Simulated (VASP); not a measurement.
# ThCu2P2 (P-3m1) in VASP: single point with PBEsol

Aim: the single point of ThCu2P2 with PBEsol.

All numbers are computed with VASP 6.6.1; they aren't measurements. Logs are shortened: lines on timing, memory, paths and dates and some standing lists are left out, and cuts for length are marked.

**1. The cell of the first run**

It takes space group P-3m1 (No. 164, trigonal). The conventional cell has a = 4.028 Å, b = 4.028 Å, c = 6.469 Å, α = 90.00°, β = 90.00°, γ = 120.00°. Within 3.8 Å of Th (site symmetry -3m) lie 6 P at 2.91 Å and 6 Cu at 3.29 Å. Cu (site symmetry 3m) has 4 P at 2.40 Å and 3 Cu at 2.95 Å and 3 Th at 3.29 Å within 3.3 Å. Within 3.2 Å of P (site symmetry 3m) lie 4 Cu at 2.40 Å and 3 Th at 2.91 Å.

**2. Single point, PBEsol**

INCAR reads:

```
  PREC = Accurate
  ENCUT = 520
  EDIFF = 1E-6
  ISMEAR = -1
  SIGMA = 0.025
  LREAL = False
  LASPH = True
  NELM = 100
  ALGO = Normal
  ISIF = 2
  LWAVE = False
  LCHARG = False
  GGA = PS
  NBANDS = 30
```

KPOINTS reads:

```
regular mesh
0
Gamma
  12 12 6
```

POSCAR reads:

```
ThCu2P2
1.0
    4.0279998115      0.0000000000      0.0000000000
   -2.0139999058      3.4883501632      0.0000000000
    0.0000000000      0.0000000000      6.4690000000
Th Cu P
1 2 2
Direct
    0.0000000000      0.0000000000      0.0000000000
    0.3333333333      0.6666666667      0.6398240812
    0.6666666667      0.3333333333      0.3601759188
    0.3333333333      0.6666666667      0.2691950231
    0.6666666667      0.3333333333      0.7308049769
```

Potentials or basis: VASP PAW PBE potentials, release 64 (Th, Cu, P).

Launch:

```bash
$ cat potpaw_PBE.64/Th/POTCAR potpaw_PBE.64/Cu/POTCAR potpaw_PBE.64/P/POTCAR > POTCAR
$ mpirun -np 1 vasp_std > vasp.out
```

OUTCAR:

```text
PREC = Accurate
   ENCUT = 520
   EDIFF = 1E-6
   ISMEAR = -1
   LREAL = False
   LASPH = True
   NELM = 100
   ISIF = 2
   GGA = PS

 ion  position               nearest neighbor table
   1  0.000  0.000  0.000-   4 2.91   5 2.91   5 2.91   4 2.91   5 2.91   4 2.91   2 3.29   3 3.29
                             2 3.29   3 3.29   3 3.29   2 3.29
   2  0.333  0.667  0.640-   4 2.40   5 2.40   5 2.40   5 2.40   1 3.29   1 3.29   1 3.29
   3  0.667  0.333  0.360-   5 2.40   4 2.40   4 2.40   4 2.40   1 3.29   1 3.29   1 3.29
   4  0.333  0.667  0.269-   2 2.40   3 2.40   3 2.40   3 2.40   1 2.91   1 2.91   1 2.91
   5  0.667  0.333  0.731-   3 2.40   2 2.40   2 2.40   2 2.40   1 2.91   1 2.91   1 2.91

  LATTYP: Found a hexagonal cell.
 ALAT       =     4.0279998115
 C/A-ratio  =     1.6060080195

  Lattice vectors:

 A1 = (   4.0279998115,   0.0000000000,   0.0000000000)
 A2 = (  -2.0139999058,   3.4883501632,   0.0000000000)
 A3 = (   0.0000000000,   0.0000000000,   6.4690000000)

Analysis of symmetry for initial positions (statically):
=====================================================================
 Subroutine PRICEL returns:
 Original cell was already a primitive cell.

 Routine SETGRP: Setting up the symmetry group for a
 hexagonal supercell.

 Subroutine GETGRP returns: Found 12 space group operations
 (whereof 12 operations were pure point group operations)
 out of a pool of 24 trial point group operations.

The static configuration has the point symmetry D_3d.

Analysis of symmetry for dynamics (positions and initial velocities):
=====================================================================
 Subroutine PRICEL returns:
 Original cell was already a primitive cell.

 Routine SETGRP: Setting up the symmetry group for a
 hexagonal supercell.

 Subroutine GETGRP returns: Found 12 space group operations
 (whereof 12 operations were pure point group operations)
 out of a pool of 24 trial point group operations.

The dynamic configuration has the point symmetry D_3d.

 Subroutine INISYM returns: Found 12 space group operations
 (whereof 12 operations are pure point group operations),
 and found     1 'primitive' translations

----------------------------------------------------------------------------------------

                                     Primitive cell

  volume of cell :      90.8964

  direct lattice vectors                    reciprocal lattice vectors
     4.027999811  0.000000000  0.000000000     0.248262176  0.143334234  0.000000000
    -2.013999906  3.488350163  0.000000000     0.000000000  0.286668469  0.000000000
     0.000000000  0.000000000  6.469000000     0.000000000  0.000000000  0.154583398

  length of vectors
     4.027999811  4.027999812  6.469000000     0.286668469  0.286668469  0.154583398

  position of ions in fractional coordinates (direct lattice)
     0.000000000  0.000000000  0.000000000
     0.333333333  0.666666667  0.639824081
     0.666666667  0.333333333  0.360175919
     0.333333333  0.666666667  0.269195023
     0.666666667  0.333333333  0.730804977

  ion indices of the primitive-cell ions
   primitive index   ion index
                 1           1
                 2           2
                 3           3
                 4           4
                 5           5

----------------------------------------------------------------------------------------

 KPOINTS: regular mesh

Automatic generation of k-mesh.
 Grid dimensions read from file:
 generate k-points for:   12   12    6

 Generating k-lattice:

  Cartesian coordinates                     Fractional coordinates (reciprocal lattice)
     0.020688515  0.011944520  0.000000000     0.083333333  0.000000000  0.000000000
     0.000000000  0.023889039  0.000000000     0.000000000  0.083333333  0.000000000
     0.000000000  0.000000000  0.025763900     0.000000000  0.000000000  0.166666667

  Length of vectors
     0.023889039  0.023889039  0.025763900

  Shift w.r.t. Gamma in fractional coordinates (k-lattice)
     0.000000000  0.000000000  0.000000000

 Subroutine IBZKPT returns following result:
 ===========================================

 Found    100 irreducible k-points:

 Following reciprocal coordinates:
            Coordinates               Weight
  0.000000  0.000000  0.000000      1.000000
  0.083333  0.000000  0.000000      6.000000
  0.166667  0.000000  0.000000      6.000000
  0.250000  0.000000  0.000000      6.000000
  0.333333  0.000000  0.000000      6.000000
  0.416667  0.000000  0.000000      6.000000
[... 16 lines left out ...]
  0.166667  0.000000  0.166667      6.000000
  0.000000  0.166667  0.166667      6.000000
 [... further k-points ...]
   k-points           NKPTS =    100   k-points in BZ     NKDIM =    100   number of bands    NBANDS=     30
   number of dos      NEDOS =    301   number of ions     NIONS =      5
   total plane-waves  NPLWV =  43200
   dimension x,y,z NGX =    30 NGY =   30 NGZ =   48
   dimension x,y,z NGXF=    60 NGYF=   60 NGZF=   96
   ions per type =               1   2   2
   NGX,Y,Z   is equivalent  to a cutoff of  12.38, 12.38, 12.34 a.u.
   NGXF,Y,Z  is equivalent  to a cutoff of  24.76, 24.76, 24.67 a.u.
 SYSTEM =  unknown system
   PREC   = accura    normal or accurate (medium, high low for compatibility)
   ISTART =      0    job   : 0-new  1-cont  2-samecut
   ICHARG =      2    charge: 1-file 2-atom 10-const
   ISPIN  =      1    spin polarized calculation?
   LNONCOLLINEAR =      F non collinear calculations
   LSORBIT =      F    spin-orbit coupling
   LASPH  =      T    aspherical Exc in radial PAW
   ENCUT  =  520.0 eV  38.22 Ry    6.18 a.u.   7.49  7.49 12.03*2*pi/ulx,y,z
   NELM   =    100;   NELMIN=  2; NELMDL= -5     # of ELM steps
   EDIFF  = 0.1E-05   stopping-criterion for ELM
   LREAL  =      F    real-space projection
   EDIFFG = 0.1E-04   stopping-criterion for IOM
   NSW    =      0    number of steps for IOM
   IBRION =     -1    ionic relax: 0-MD 1-quasi-New 2-CG
   NFREE  =      0    steps in history (QN), initial steepest desc. (CG)
   ISIF   =      2    stress and relaxation
   ISYM   =      2    0-nonsym 1-usesym 2-fastsym
   POTIM  = 0.5000    time-step for ionic-motion
   TEBEG  =    0.0;   TEEND  =   0.0 temperature during run
   PSTRESS=    0.0 pullay stress
   NELECT =      44.0000    total number of electrons
   NUPDOWN=      -1.0000    fix difference up-down
   EMIN   =  10.00;   EMAX   =-10.00  energy-range for DOS
   EFERMI =   0.00;   METHOD = LEGACY
   ISMEAR =    -1;   SIGMA  =   0.03  broadening in eV -4-tet -1-fermi 0-gaus
   EFERMI_NEDOS =   21; number of points for ismear=-14 and -15
   IALGO  =     38    algorithm
   IMIX   =      4    mixing-type and parameters
     AMIX     =   0.40;   BMIX     =  1.00
     AMIX_MAG =   1.60;   BMIX_MAG =  1.00
  volume/ion in A,a.u.               =      18.18       122.68
  Fermi-wavevector in a.u.,A,eV,Ry     =   1.285415  2.429083 22.480808  1.652293
  Thomas-Fermi vector in A             =   2.417551
   LORBIT       =      0    0 simple, 1 ext, 2 COOP (PROOUT), +10 PAW based schemes
   GGA     = PS    functional components
   LHFCALC =     F    Hartree Fock is set to
   AEXX    =    0.0000 exact exchange contribution
   IVDW    =     0    specifies the selected vdW correction
   LEPSILON=     F    determine dielectric tensor
   LRPA    =     F    only Hartree local field effects (RPA)
 non-spin polarized calculation
  energy-cutoff  :      520.00
  volume of cell :       90.90
 maximum number of plane-waves:      2484
 NGX is ok and might be reduce to    30
   NGX = 15   NGY = 15   NGZ = 25

 number of electron      44.0000024 magnetization

 Free energy of the ion-electron system (eV)
  ---------------------------------------------------
  ext. energy  EPLUGINS =         0.00000000
  ---------------------------------------------------
  free energy    TOTEN  =       -32.19021903 eV

  energy without entropy =      -32.19000516  energy(sigma->0) =      -32.19011209

 E-fermi :   7.2982     XC(G=0): -11.1995

 val. band max:        7.2935681012   @ k =   0.0000   0.0000   0.0000
 cond. band min:       7.3168598707   @ k =   0.5000   0.0000   0.5000
 fundamental gap:      0.0232917695
 Fermi energy:         7.2981948120

 k-point     1 :       0.0000    0.0000    0.0000
  band No.  band energies     occupation
      1     -32.1440      2.00000
      2     -10.5741      2.00000
      3      -9.8447      2.00000
      4      -9.8447      2.00000
      5      -4.6640      2.00000
      6      -2.4605      2.00000
[... 22 lines left out ...]
     29       9.6741      0.00000
     30       9.8657      0.00000

 k-point     2 :       0.0833    0.0000    0.0000
  band No.  band energies     occupation
      1     -32.1415      2.00000
      2     -10.5555      2.00000
      3      -9.9186      2.00000
      4      -9.8583      2.00000
      5      -4.5664      2.00000
      6      -2.4982      2.00000
[... 22 lines left out ...]
     29       9.7440      0.00000
     30       9.9902      0.00000

 k-point     3 :       0.1667    0.0000    0.0000
  band No.  band energies     occupation
      1     -32.1345      2.00000
      2     -10.5041      2.00000
      3     -10.1092      2.00000
      4      -9.8948      2.00000
      5      -4.3012      2.00000
      6      -2.6005      2.00000
[... 22 lines left out ...]
     29       9.8382      0.00000
     30      10.3189      0.00000

 k-point     4 :       0.2500    0.0000    0.0000
  band No.  band energies     occupation
      1     -32.1249      2.00000
      2     -10.4377      2.00000
      3     -10.3425      2.00000
      4      -9.9441      2.00000
      5      -3.9355      2.00000
      6      -2.7367      2.00000
[... 22 lines left out ...]
     29      10.0238      0.00000
     30      10.3574      0.00000

 k-point     5 :       0.3333    0.0000    0.0000
  band No.  band energies     occupation
      1     -32.1153      2.00000
      2     -10.5751      2.00000
      3     -10.3501      2.00000
      4      -9.9925      2.00000
      5      -3.5624      2.00000
      6      -2.8537      2.00000
[... 22 lines left out ...]
     29      10.1351      0.00000
     30      10.4079      0.00000
[... 526 lines left out ...]
     29       9.8038      0.00000
     30      10.2141      0.00000

 k-point    22 :       0.0000    0.0833    0.1667
  band No.  band energies     occupation
      1     -32.1415      2.00000
      2     -10.5612      2.00000
      3      -9.9183      2.00000
      4      -9.8582      2.00000
      5      -4.4530      2.00000
      6      -2.6731      2.00000
[... 22 lines left out ...]
     29       9.7847      0.00000
     30      10.1468      0.00000

 k-point    23 :       0.1667    0.0000    0.1667
  band No.  band energies     occupation
      1     -32.1345      2.00000
      2     -10.5092      2.00000
      3     -10.1082      2.00000
      4      -9.8948      2.00000
      5      -4.1879      2.00000
      6      -2.7655      2.00000
[... 22 lines left out ...]
     29       9.8529      0.00000
     30      10.3075      0.00000

 k-point    24 :       0.0000    0.1667    0.1667
  band No.  band energies     occupation
      1     -32.1345      2.00000
      2     -10.5088      2.00000
      3     -10.1085      2.00000
      4      -9.8948      2.00000
      5      -4.2173      2.00000
      6      -2.6983      2.00000
[... 22 lines left out ...]
     29       9.7723      0.00000
     30      10.4369      0.00000

 [... further k-points ...]

------------------------ aborting loop because EDIFF is reached ----------------------------------------

  FORCE on cell =-STRESS in cart. coord.  units (eV):
  Direction    XX          YY          ZZ          XY          YZ          ZX
  --------------------------------------------------------------------------------------
  -------------------------------------------------------------------------------------
  Total       -2.5335934     -2.5335934     -2.0937360      0.0000000      0.0000000     -0.0000000
  in kB      -44.6581615    -44.6581615    -36.9050541      0.0000000      0.0000000     -0.0000000
  external PRESSURE =     -42.0737924 kB  Pullay stress =       0.0000000 kB

 VOLUME and BASIS-vectors are now :
 -----------------------------------------------------------------------------
  energy-cutoff  :      520.00
  volume of cell :       90.90
      direct lattice vectors                 reciprocal lattice vectors
     4.027999811  0.000000000  0.000000000     0.248262176  0.143334234  0.000000000
    -2.013999906  3.488350163  0.000000000     0.000000000  0.286668469  0.000000000
     0.000000000  0.000000000  6.469000000     0.000000000  0.000000000  0.154583398

 POSITION                                       TOTAL-FORCE (eV/Angst)
 -----------------------------------------------------------------------------------
      0.00000      0.00000      0.00000         0.000000      0.000000      0.000000
     -0.00000      2.32557      4.13902         0.000000      0.000000      0.001224
      2.01400      1.16278      2.32998        -0.000000     -0.000000     -0.001224
     -0.00000      2.32557      1.74142        -0.000000      0.000000     -0.019504
      2.01400      1.16278      4.72758         0.000000     -0.000000      0.019504
 -----------------------------------------------------------------------------------
    total drift:                               -0.000000      0.000000      0.000000

  FREE ENERGIE OF THE ION-ELECTRON SYSTEM (eV)
  ---------------------------------------------------
  free  energy   TOTEN  =       -32.1902190253 eV

  energy  without entropy=      -32.1900051607  energy(sigma->0) =      -32.19011209
```

Run time: 7.5 min. Hardware: 1 thread of Intel Xeon Platinum 8375C at 2.90GHz (Ice Lake), shared host; peak memory 0.42 GiB.

Results:

```
Free energy            : -32.1902 eV
Pressure               : -4.2 GPa
Largest force          : 0.020 eV/Å
Band gap on the k mesh : 0.02 eV (least direct gap 0.51 eV)
```

Forces in eV/Å, atoms in the order of the input:
```
Th   0.000  0.000  0.000
Cu   0.000  0.000  0.001
Cu   0.000  0.000 -0.001
P    0.000  0.000 -0.020
P    0.000  0.000  0.020
```

Stress tensor (GPa, compression positive):
```
-4.47  0.00  0.00
 0.00 -4.47  0.00
 0.00  0.00 -3.69
```

Levels at points of the mesh, in eV from the valence-band top:
| k point | band 19 | band 20 | band 21 | band 22 | band 23 | band 24 | band 25 | band 26 |
| --- | --- | --- | --- | --- | --- | --- | --- | --- |
| (0.00, 0.00, 0.00) | -1.32 | -0.63 | 0.00 | 0.00 | 1.03 | 1.52 | 1.56 | 1.56 |
| (0.50, 0.00, 0.00) | -2.24 | -1.96 | -1.84 | -1.30 | 0.89 | 1.87 | 2.01 | 2.17 |
| (0.00, 0.00, 0.50) | -1.12 | -1.12 | -0.55 | -0.55 | 0.93 | 1.26 | 1.57 | 1.57 |
| (0.50, 0.00, 0.50) | -2.55 | -2.43 | -0.71 | -0.48 | 0.02 | 1.63 | 2.03 | 2.26 |

Caveat: the cell stands under tension; the PAW data sets were made with another functional, which shifts forces and pressure a little; spin-orbit coupling is left out, which moves the levels of the heavy elements. A k mesh can miss the band edges.
